# MnAu₂O₂ slab in VASP: fewest SCF iterations to one electronic state

## The task

We study a five-atom slab of MnAu₂O₂, cut from a computed database structure that need not be a known phase, with vacuum along the third cell vector. The level is spin-polarised PBEsol with PAW potentials and a dipole correction along the vacuum. Without a Hubbard term, such a functional tends to spread the Mn d electrons too widely, so the moment describes this model rather than a real oxide. Each point is one self-consistency run on the same fixed cell from the same start, giving the free energy, the moment and the number of iterations. We seek the fewest iterations that still reach the same state, within 1 meV an atom and 0.05 μB. Molecular dynamics repeats this cycle at every step, so each saved iteration counts many times, while a slip into another magnetic state would put a jump in the forces.

## Plan of the calculations

For a magnetic slab we would guess blocked Davidson or its mix with RMM-DIIS, AMIX between 0.2 and 0.4, and BMIX near 1. Density mixing is likely to limit: the long cell admits long charge waves, and the Mn moment may settle slowly. Inversion symmetry forbids a net dipole, so the dipole correction has nothing to act on here. We compare the algorithms first, then vary AMIX, and then BMIX at the AMIX found, because the two together set how strongly long waves are damped. With in-plane repeats of only about 3 Å, all periodic images would move in step, so real dynamics needs a wider cell; this small one serves to learn how the cycle behaves from a cold start.

## The runs

**Round 1: Four routes to self-consistency.** We run Normal, Fast, VeryFast and All with the mixing at the program's defaults, a sensible start when nothing is known of the response. All minimises the energy directly, without the mixer, and so gives an independent check on the state that the three mixed runs reach.

Fixed here: IMIX 4; AMIX 0.4; BMIX 1.0; MAXMIX −45; NELMDL −5; bands above half the electrons 6.

| ALGO | free energy per atom (eV) | moment of the cell (μB) | iterations | CPU time |
| --- | --- | --- | --- | --- |
| Normal | −5.95703 | 3.179 | 26 | 3.3 min |
| Fast | −5.95705 | 3.177 | 35 | 4.5 min |
| VeryFast | −5.06377 | 1.762 | 60, not converged | 11 min |
| All | −5.95705 | 3.178 | 30 | 3.6 min |

Held in all points: EDIFF 1e-06 eV; NELM 60; AMIX_MAG 1.6; BMIX_MAG 1.0; k mesh 6×6×1; ENCUT 520 eV; smearing (ISMEAR) Gaussian (0); SIGMA 0.05 eV; PREC Accurate; LREAL .FALSE.; LASPH .TRUE.; ISPIN 2; LDIPOL .TRUE.

Program: VASP 6.6.1. Hardware: 1 MPI rank on Intel Xeon Platinum 8259CL at 2.50GHz (Skylake/Cascade Lake), shared host, where equal work scatters by about 50 % in time. Launched as `mpirun -np 1 vasp_std > vasp.out`.

In the order of the rows, peak memory: 0.43, 0.42, 0.43, 0.52 GiB; pressure: −3.0, −3.0, −5.7, −3.0 GPa. In all rows, plane waves: 4724; irreducible k points: 13; bands: 30.

Normal, Fast and All reach one state, with energies within 0.02 meV an atom and moments within 0.002 μB. Since All works without the mixer, this agreement speaks for the state itself. Normal needs the fewest iterations, 26. VeryFast is still 893 meV an atom too high after 60; RMM-DIIS refines each orbital towards a nearby solution, so a poor start from random orbitals, with only five steps at fixed density, is the likely cause. The converged runs show a pressure of −3.0 GPa, so dynamics in this fixed cell would sample a stretched slab; the figure is diluted by the vacuum and isn't the stress in the slab itself.

**Round 2: How boldly to mix.** With Normal and BMIX 1.0 we vary AMIX on both sides of 0.4. Too small a value feeds in the new density slowly, while too large a one can overshoot and set charge sloshing between the surfaces and the middle. The Pulay mixer should flatten the curve between these extremes.

Fixed here: ALGO Normal; IMIX 4; BMIX 1.0; MAXMIX −45; NELMDL −5; bands above half the electrons 6.

| AMIX | free energy per atom (eV) | moment of the cell (μB) | iterations | CPU time |
| --- | --- | --- | --- | --- |
| 0.05 | −5.95705 | 3.177 | 43 | 5.1 min |
| 0.1 | −5.95705 | 3.177 | 35 | 4.1 min |
| 0.2 | −5.95703 | 3.180 | 27 | 3.2 min |
| 0.6 | −5.95705 | 3.177 | 36 | 4.1 min |
| 0.8 | −5.95705 | 3.176 | 33 | 3.9 min |
| 1.2 | −5.95705 | 3.177 | 43 | 5 min |

The fewest iterations lie at AMIX 0.2 and 0.4, with 27 and 26, a difference that means nothing. At 0.05 and at 1.2 the count rises to 43, which fits slow feeding on one side and overshoot on the other, though 0.8 needs fewer than 0.6, so the curve isn't smooth. All points meet the target. The two quickest, however, end 0.01 to 0.02 meV an atom above the others, far more than EDIFF allows for the whole cell. They may have stopped on a chance small energy step before the density had quite settled, so part of their lead may be an early stop.

**Round 3: Damping the long waves.** At AMIX 0.4 we vary BMIX, which sets below which wave vector density changes are damped. The long cell holds very long waves, so nearly undamped mixing at 0.0001 should invite sloshing, while a large BMIX may slow the useful changes too. We also watch whether the small energy offset returns.

Fixed here: ALGO Normal; IMIX 4; AMIX 0.4; MAXMIX −45; NELMDL −5; bands above half the electrons 6.

| BMIX | free energy per atom (eV) | moment of the cell (μB) | iterations | CPU time |
| --- | --- | --- | --- | --- |
| 0.0001 | −5.95705 | 3.176 | 41 | 5.3 min |
| 0.3 | −5.95705 | 3.179 | 34 | 4.2 min |
| 2.0 | −5.95705 | 3.177 | 34 | 3.9 min |
| 3.0 | −5.95705 | 3.178 | 30 | 3.6 min |

Nearly undamped mixing costs the most, 41 iterations at BMIX 0.0001, which may reflect charge sloshing between the surfaces and the middle. Between 0.3 and 3.0 the count follows no clear trend, and none of the new points beats the 26 at BMIX 1.0. All four end 0.02 meV an atom below that point, which strengthens the suspicion that it stops a little early. The offset is tiny against the 1 meV allowed, so the point meets the target, but its lead may not carry over to other geometries. Among the runs that reach the lower energy, BMIX 3.0 and the direct minimiser All need the fewest, 30 each.

**Round 4: Room for empty bands.** We return to BMIX 1.0 and vary the number of bands above half the electrons. The highest bands converge slowest in an iterative solver, and spare ones keep that error away from the occupied states. More bands may therefore save iterations, though each iteration then costs more.

Fixed here: ALGO Normal; IMIX 4; AMIX 0.4; BMIX 1.0; MAXMIX −45; NELMDL −5.

| bands above half the electrons | bands | free energy per atom (eV) | moment of the cell (μB) | iterations | CPU time |
| --- | --- | --- | --- | --- | --- |
| 2 | 26 | −5.95705 | 3.177 | 36 | 4 min |
| 12 | 36 | −5.95705 | 3.177 | 34 | 4.6 min |
| 24 | 48 | −5.95705 | 3.177 | 33 | 5.8 min |

Going from 26 to 48 bands lowers the count only from 36 to 33, while each iteration has more orbitals to treat, so extra bands don't pay here. The highest bands evidently aren't what holds the cycle back. More telling is that the earlier run with 30 bands took 26 iterations, while its neighbours on both sides need 34 or more and end 0.02 meV an atom lower. No smooth effect of the band number would give such a dip. It supports the view that this run met the stopping rule early, and that some 30 to 35 iterations are the realistic cost near these settings.

**Round 5: Gentler mixing, varied damping.** AMIX 0.2 was the other quick setting, and AMIX and BMIX act together on the long waves. We therefore vary BMIX there, with 6 extra bands. If 0.2 truly suits this slab, neighbouring values should also stay below 30 iterations and reach the lower energy.

Other settings: ALGO Normal; IMIX 4; AMIX 0.2; MAXMIX −45; NELMDL −5; bands above half the electrons 6.

| BMIX | free energy per atom (eV) | moment of the cell (μB) | iterations | CPU time |
| --- | --- | --- | --- | --- |
| 0.3 | −5.95705 | 3.177 | 37 | 4.3 min |
| 2.0 | −5.95705 | 3.179 | 28 | 3.3 min |
| 3.0 | −5.95705 | 3.178 | 29 | 3.4 min |

At AMIX 0.2 the count stays at 28 and 29 for BMIX 2.0 and 3.0, and both runs reach the lower energy. BMIX 0.3 breaks the expected pattern with 37. Weak damping may play a part, but at AMIX 0.4 the values 0.3 and 2.0 needed equally many, so this may be mere scatter. We adopt Normal with AMIX 0.2 and BMIX 2.0. The program's default mixing took 26 iterations, but it seems to have stopped early, and a lead of two means nothing in any case. What we gain is thus a lower energy, not a shorter run. The moment, 3.179 μB, is no nearer to the 3.177 μB of most runs, so this run too may have stopped a little early. All is practically level with 30.

The direct minimiser finds the same state, but all runs share one start, so another magnetic solution isn't ruled out. For dynamics the ranking is less certain, because later steps start from a nearly converged density. There a positive MAXMIX, which keeps the mixer's history between steps, should matter more than fine changes in AMIX or BMIX.

## Check against the whole grid

The grid holds 36 points, of which 20 were used above. The reference is a point already shown, run again (EDIFF 1e-08 eV; NELM 300).

|  | BMIX | free energy per atom (eV) | moment of the cell (μB) | iterations | CPU time |
| --- | --- | --- | --- | --- | --- |
| reference | 1.0 | −5.95705 | 3.177 | 39 | 4.5 min |
| adopted | 2.0 | −5.95705 | 3.179 | 28 | 3.3 min |

Alike in these rows: ALGO Normal; IMIX 4; AMIX 0.2; MAXMIX −45; NELMDL −5; bands above half the electrons 6.

The adopted point reaches the reference result. No point of the grid with the same solver is clearly ahead of it by the stated aim. Points that reach it: 31 of 36. With another solver (Fast, IMIX 4, AMIX 0.4, BMIX 1.0, MAXMIX −45, NELMDL −5, bands above half the electrons 12) the count is 27, in 4.4 min. All points used took 1.5 h of CPU time.

## Assessment

The adopted mixing reaches the reference state, with an energy within 0.001 meV an atom and a moment about 0.002 μB away. The reference also supports our suspicion of early stops: with AMIX 0.2 and BMIX 1.0, the tighter threshold removes the small energy offset, at the price of 39 iterations instead of 27.

Our 28 iterations, perhaps also cut a little short, are no clear gain over the program's defaults, and cutting the start phase at fixed density to two steps gives 28 as well, at AMIX 0.4. The type of mixer matters far more, since neither run with IMIX 1 converged.

We judged extra bands only with Normal, where they hardly help. Fast fails within 60 iterations with 2 extra bands, then needs 35, 27 and 32 with 6, 12 and 24. Only the failure is firm, as the 27 may be another early stop. Its iterations aren't the same work as Davidson's, and the times show no advantage.

For dynamics, the geometry needs attention before the mixer does. A largest force of 1.86 eV/Å would quickly turn into heat, so the atoms should be relaxed first, and the in-plane cell too if an unstrained slab is wanted. We also counted only cold starts with inversion symmetry; moving atoms break it and let in dipole waves that this grid never tests. The most useful test would be a short trajectory in a wider, relaxed cell, comparing iterations per step with MAXMIX positive and negative.
